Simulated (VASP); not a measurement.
# Ga with r2SCAN: from relaxation to properties, part 5 of 5

Aim: relax Ga, then compute properties on the relaxed cell. The start is a cell from a database of measured crystal structures.

VASP 6.6.1; r2SCAN; plane waves and PAW (Ga_d).

Still holding for the runs below: The k-mesh is coarse for a metal.

So far. Step 10 (Volume scan with r2SCAN (run 3)): The pressure falls from 2.72 to 1.10 GPa. Step 10 (Volume scan with r2SCAN (run 3)): The run ends at a pressure of 1.10 GPa, with forces up to 0.027 eV/Å.

## (11) Volume scan with r2SCAN (run 4)

Input file INCAR:

```
SYSTEM = Ga
PREC = Accurate
ENCUT = 400
EDIFF = 1E-06
NELM = 100
ISMEAR = 1
SIGMA = 0.2
LREAL = .FALSE.
ALGO = Normal
METAGGA = R2SCAN
LASPH = .TRUE.
NBANDS = 32
LORBIT = 11
LWAVE = .FALSE.
LCHARG = .FALSE.
KPAR = 4
ISIF = 2
```

Input file POSCAR:

```
Ga
1.0
    2.2334375788     -3.7826076461      0.0000000000
    2.2334375788      3.7826076461      0.0000000000
    0.0000000000      0.0000000000      4.4963392486
Ga
4
Direct
    0.8439672432      0.1560327568      0.9141603269
    0.3439672432      0.6560327568      0.5858396731
    0.1560327568      0.8439672432      0.0858396731
    0.6560327568      0.3439672432      0.4141603269
```

Input file KPOINTS:

```
Automatic mesh
0
Gamma
5 5 4
0 0 0
```

PAW data sets: Ga_d (PBE family, release 64).

Launch:

```bash
> mpirun -np 4 vasp_std
```

What it wrote:

```text
[... set-up lines as in an earlier step ...]
 entering main loop
       N       E                     dE             d eps       ncg     rms          rms(c)
DAV:   1     0.296701047605E+03    0.29670E+03   -0.23253E+04  1752   0.275E+03
DAV:   2    -0.132712233655E+02   -0.30997E+03   -0.30403E+03  1888   0.520E+02
DAV:   3    -0.496842215574E+02   -0.36413E+02   -0.36134E+02  1904   0.143E+02
DAV:   4    -0.506519880656E+02   -0.96777E+00   -0.96668E+00  2000   0.281E+01
[...]
DAV:  11    -0.458566310168E+02    0.75607E-04   -0.22934E-04  2120   0.207E-01    0.852E-03
DAV:  12    -0.458566370894E+02   -0.60726E-05   -0.64638E-05  2360   0.935E-02    0.336E-03
DAV:  13    -0.458566375940E+02   -0.50460E-06   -0.45488E-06  1536   0.176E-02
   1 F= -.45856638E+02 E0= -.45855322E+02  d E =-.394758E-02
```

Elapsed: 33 s, on 4 MPI ranks of AMD EPYC 9R45, shared host; peak memory 0.63 GiB; 1.7 min of CPU time.

From OUTCAR (step 11):

```text
  Total       -0.1823346     -0.1343859     -0.1410641      0.0000000     -0.0000000      0.0000000
  in kB       -3.8452591     -2.8340665     -2.9749044      0.0000000     -0.0000000      0.0000000
  external PRESSURE =      -3.2180767 kB  Pullay stress =       0.0000000 kB

  FREE ENERGIE OF THE ION-ELECTRON SYSTEM (eV)
  ---------------------------------------------------
  free  energy   TOTEN  =       -45.8566375940 eV

  energy  without entropy=      -45.8526900170  energy(sigma->0) =      -45.85532173

[... 3 parts as in an earlier step ...]

[... 1 further part left out ...]
[key lines of the parts left out:]
E-fermi :   5.2113
```

The pressure falls from 1.10 to -0.32 GPa, so it vanishes between these two volumes.

## (12) Volume scan with r2SCAN (run 5)

INCAR is that of step 11.

Input file POSCAR:

```
Ga
1.0
    2.2482289872     -3.8076587579      0.0000000000
    2.2482289872      3.8076587579      0.0000000000
    0.0000000000      0.0000000000      4.5261171975
Ga
4
Direct
    0.8439672432      0.1560327568      0.9141603269
    0.3439672432      0.6560327568      0.5858396731
    0.1560327568      0.8439672432      0.0858396731
    0.6560327568      0.3439672432      0.4141603269
```

KPOINTS is that of step 11.

Launch:

```bash
> mpirun -np 4 vasp_std
```

What it wrote:

```text
[... set-up lines as in an earlier step ...]
 entering main loop
       N       E                     dE             d eps       ncg     rms          rms(c)
DAV:   1     0.299020563714E+03    0.29902E+03   -0.23217E+04  1784   0.272E+03
DAV:   2    -0.118980808039E+02   -0.31092E+03   -0.30489E+03  1808   0.521E+02
DAV:   3    -0.496880445935E+02   -0.37790E+02   -0.37552E+02  1976   0.144E+02
DAV:   4    -0.506702238144E+02   -0.98218E+00   -0.98115E+00  1944   0.280E+01
[...]
DAV:  11    -0.458554118118E+02    0.76608E-04   -0.24080E-04  2128   0.210E-01    0.772E-03
DAV:  12    -0.458554192348E+02   -0.74230E-05   -0.53605E-05  2320   0.812E-02    0.261E-03
DAV:  13    -0.458554200138E+02   -0.77899E-06   -0.33310E-06  1512   0.146E-02
   1 F= -.45855420E+02 E0= -.45853747E+02  d E =-.501940E-02
```

The job ended after 32 s (4 MPI ranks; peak memory 0.64 GiB; 1.7 min of CPU time).

OUTCAR, selected parts (step 12):

```text
  Total       -0.6672649     -0.7220127     -0.7303820      0.0000000      0.0000000      0.0000000
  in kB      -13.7960427    -14.9279806    -15.1010200      0.0000000      0.0000000      0.0000000
  external PRESSURE =     -14.6083477 kB  Pullay stress =       0.0000000 kB

 POSITION                                       TOTAL-FORCE (eV/Angst)
 -----------------------------------------------------------------------------------
      2.24823     -2.61942      4.13760         0.000000     -0.000754      0.003663
      2.24823      1.18824      2.65158         0.000000     -0.000754     -0.003663
      2.24823      2.61942      0.38852         0.000000      0.000754     -0.003663
      2.24823     -1.18824      1.87454         0.000000      0.000754      0.003663
 -----------------------------------------------------------------------------------
    total drift:                                0.000000     -0.000000     -0.000000

  FREE ENERGIE OF THE ION-ELECTRON SYSTEM (eV)
  ---------------------------------------------------
  free  energy   TOTEN  =       -45.8554200138 eV

  energy  without entropy=      -45.8504006090  energy(sigma->0) =      -45.85374688

[... 1 part as in an earlier step ...]

[... 2 further parts left out ...]
[key lines of the parts left out:]
E-fermi :   5.0224
```

The pressure falls from -0.32 to -1.46 GPa.

The run ends at a pressure of -1.46 GPa, with forces up to 0.0037 eV/Å.

## (13) Volume scan with r2SCAN (run 6)

INCAR is that of step 12.

Input file POSCAR:

```
Ga
1.0
    2.2628282858     -3.8323845076      0.0000000000
    2.2628282858      3.8323845076      0.0000000000
    0.0000000000      0.0000000000      4.5555083925
Ga
4
Direct
    0.8439672432      0.1560327568      0.9141603269
    0.3439672432      0.6560327568      0.5858396731
    0.1560327568      0.8439672432      0.0858396731
    0.6560327568      0.3439672432      0.4141603269
```

KPOINTS is that of step 12.

Launch:

```bash
> mpirun -np 4 vasp_std
```

What it wrote:

```text
[... set-up lines as in an earlier step ...]
 entering main loop
       N       E                     dE             d eps       ncg     rms          rms(c)
DAV:   1     0.296044414711E+03    0.29604E+03   -0.23233E+04  1752   0.271E+03
DAV:   2    -0.129853183235E+02   -0.30903E+03   -0.30402E+03  1816   0.519E+02
DAV:   3    -0.497563130581E+02   -0.36771E+02   -0.36573E+02  2056   0.142E+02
DAV:   4    -0.506796445189E+02   -0.92333E+00   -0.92296E+00  1848   0.274E+01
[...]
DAV:  12    -0.458436260909E+02   -0.73698E-05   -0.45256E-05  2296   0.704E-02    0.186E-03
DAV:  13    -0.458436272507E+02   -0.11598E-05   -0.22676E-06  1512   0.118E-02    0.190E-03
DAV:  14    -0.458436278441E+02   -0.59336E-06   -0.10337E-06  1080   0.136E-02
   1 F= -.45843628E+02 E0= -.45841809E+02  d E =-.545798E-02
```

Wall time 34 s (4 MPI ranks); peak memory 0.63 GiB.

From OUTCAR (step 13):

```text
  Total       -0.9848245     -1.1607517     -1.1817256      0.0000000      0.0000000      0.0000000
  in kB      -19.9701756    -23.5376105    -23.9629175      0.0000000      0.0000000      0.0000000
  external PRESSURE =     -22.4902346 kB  Pullay stress =       0.0000000 kB

 POSITION                                       TOTAL-FORCE (eV/Angst)
 -----------------------------------------------------------------------------------
      2.26283     -2.63643      4.16447         0.000000      0.012508      0.008303
      2.26283      1.19596      2.66880         0.000000      0.012508     -0.008303
      2.26283      2.63643      0.39104         0.000000     -0.012508     -0.008303
      2.26283     -1.19596      1.88671         0.000000     -0.012508      0.008303
 -----------------------------------------------------------------------------------
    total drift:                                0.000000     -0.000000     -0.000000

  FREE ENERGIE OF THE ION-ELECTRON SYSTEM (eV)
  ---------------------------------------------------
  free  energy   TOTEN  =       -45.8436278441 eV

  energy  without entropy=      -45.8381698677  energy(sigma->0) =      -45.84180852

[... 1 part as in an earlier step ...]

[... 2 further parts left out ...]
[key lines of the parts left out:]
E-fermi :   4.8393
```

The pressure falls from -1.46 to -2.25 GPa.

The run ends at a pressure of -2.25 GPa, with forces up to 0.015 eV/Å.

## (14) Volume scan with r2SCAN (run 7)

A prediction first. A parabola through the 6 pressures of evenly scaled cells so far, P = -0.30 -61.7 t +284 t² GPa with t = ln(V/V₁) and V₁ the volume at scale 1, gives -2.93 GPa at t = +0.0583.

INCAR is that of step 13.

Input file POSCAR:

```
Ga
1.0
    2.2772415934     -3.8567952582      0.0000000000
    2.2772415934      3.8567952582      0.0000000000
    0.0000000000      0.0000000000      4.5845251518
Ga
4
Direct
    0.8439672432      0.1560327568      0.9141603269
    0.3439672432      0.6560327568      0.5858396731
    0.1560327568      0.8439672432      0.0858396731
    0.6560327568      0.3439672432      0.4141603269
```

KPOINTS is that of step 13.

Launch:

```bash
> mpirun -np 4 vasp_std
```

What it wrote:

```text
[... set-up lines as in an earlier step ...]
 entering main loop
       N       E                     dE             d eps       ncg     rms          rms(c)
DAV:   1     0.295060548312E+03    0.29506E+03   -0.23429E+04  1744   0.270E+03
DAV:   2    -0.130916685172E+02   -0.30815E+03   -0.30256E+03  1832   0.514E+02
DAV:   3    -0.496584347630E+02   -0.36567E+02   -0.36307E+02  2000   0.141E+02
DAV:   4    -0.506790232010E+02   -0.10206E+01   -0.10175E+01  1920   0.282E+01
[...]
DAV:  12    -0.458223957150E+02   -0.83356E-05   -0.40138E-05  2280   0.645E-02    0.141E-03
DAV:  13    -0.458223969235E+02   -0.12085E-05   -0.17559E-06  1496   0.107E-02    0.168E-03
DAV:  14    -0.458223975501E+02   -0.62657E-06   -0.10985E-06  1008   0.138E-02
   1 F= -.45822398E+02 E0= -.45820699E+02  d E =-.509665E-02
```

Elapsed: 34 s, on 4 MPI ranks; peak memory 0.63 GiB; 1.8 min of CPU time.

From OUTCAR (step 14):

```text
  Total       -1.3822069     -1.6673387     -1.6977428      0.0000000     -0.0000000      0.0000000
  in kB      -27.4994234    -33.1722071    -33.7771055      0.0000000     -0.0000000      0.0000000
  external PRESSURE =     -31.4829120 kB  Pullay stress =       0.0000000 kB

 POSITION                                       TOTAL-FORCE (eV/Angst)
 -----------------------------------------------------------------------------------
      2.27724     -2.65322      4.19099         0.000000      0.028477      0.010843
      2.27724      1.20357      2.68580         0.000000      0.028477     -0.010843
      2.27724      2.65322      0.39353         0.000000     -0.028477     -0.010843
      2.27724     -1.20357      1.89873         0.000000     -0.028477      0.010843
 -----------------------------------------------------------------------------------
    total drift:                                0.000000     -0.000000     -0.000000

  FREE ENERGIE OF THE ION-ELECTRON SYSTEM (eV)
  ---------------------------------------------------
  free  energy   TOTEN  =       -45.8223975501 eV

  energy  without entropy=      -45.8173008992  energy(sigma->0) =      -45.82069867

[... 1 part as in an earlier step ...]

[... 2 further parts left out ...]
[key lines of the parts left out:]
E-fermi :   4.6657
```

The pressure falls from -2.25 to -3.15 GPa. The parabola predicted -2.93 GPa, +0.22 GPa off.

## (15) Side by side

Times are for 4 MPI ranks of AMD EPYC 9R45, shared host. The runs compared:

| no. | volume scale | energy above the lowest point (meV/atom) | pressure (GPa) | time | memory (GiB) |
| --- | --- | --- | --- | --- | --- |
| 1 | 0.94 | 19.7 | 4.580 | 30 s | 0.62 |
| 2 | 0.96 | 9.05 | 2.722 | 29 s | 0.63 |
| 3 | 0.98 | 2.63 | 1.098 | 29 s | 0.62 |
| 4 | 1 | 0 | -0.3218 | 33 s | 0.63 |
| 5 | 1.02 | 0.39 | -1.461 | 32 s | 0.64 |
| 6 | 1.04 | 3.38 | -2.249 | 34 s | 0.63 |
| 7 | 1.06 | 8.66 | -3.148 | 34 s | 0.63 |

## (16) Fit for r2SCAN

This step: Birch-Murnaghan fit, r2SCAN; plane waves and PAW (VASP 6.6.1).

This step runs nothing: it gathers the runs above.

The fit is poor or the pressure derivative of its modulus unusual (most solids lie near 4 to 5), which can come from the mesh or from a state that changes along the scan.

Numbers from this step:

```yaml
pressure_derivative_of_the_bulk_modulus: 7.485
r_m_s_error_of_the_fit: 2.44e-5 eV/atom
minimum_inside_the_sampled_range: yes
bulk_modulus: 62.08 GPa
equilibrium_volume_of_the_fit: 19.13 Å³/atom
```

Table of energy above the fitted minimum by volume:

```csv
volume (Å³/atom),energy above the fitted minimum (eV/atom)
17.853,0.0199
18.233,0.00926
18.613,0.00284
18.993,2.1e-4
19.373,6.1e-4
19.753,0.00359
20.133,0.00887
```

The fitted volume lies +0.70 % from the relaxed one. The atoms bear forces along the scan, since they were held; freeing them would lower the modulus.

## (17) Outcome

```
relaxed volume                            : 18.99 Å³/atom
relaxed conventional cell a, b, c         : 4.467, 7.565, 4.496 Å
space group after relaxing, within 0.02 Å : Cmce (No. 64)
band gap                                  : none, a metal
DOS at the Fermi level                    : 0.300 states/eV/cell
bulk modulus from the fit                 : 62.1 GPa
volume from the fit                       : 19.1 Å³/atom
```

**Reading.** With r2SCAN, Ga relaxes to 18.99 Å³/atom in space group Cmce (held by the symmetry of the run), comes out as a metal and has a bulk modulus of 62.1 GPa at fixed shape and positions, an upper bound. Against the listed cell the volume lies -2.4 % (a -1.0 %, b -1.0 %, c -0.5 %). Band structure (r2SCAN): Of the bands kept, 3 cross the Fermi level on this path. Spin-orbit coupling is left out; it would split some degenerate bands. The k-sampling is coarse for a metal, so the Fermi level, pressures and the shape of the cell carry errors. No search among competing phases was made. All values are for a static lattice at zero temperature.

[Lines on the potential files, build, host, timing and source positions are cut from VASP's logs without a mark.]

[Logs are printed without paths, hosts, clocks, repeated set-up lines and the standing remarks that a program may print on its own settings, such as how far it seeks lower states.]

[Hosts, paths, dates, database ids (printed as entryN), source tags and the programs' standing remarks are cut or masked in the printed files.]

[A measured line is paired with the nearest computed mode of its activity, which favours agreement.]

[In band tables of VASP the shares of atoms and orbitals are scaled to a sum of 1 inside the atoms' spheres.]
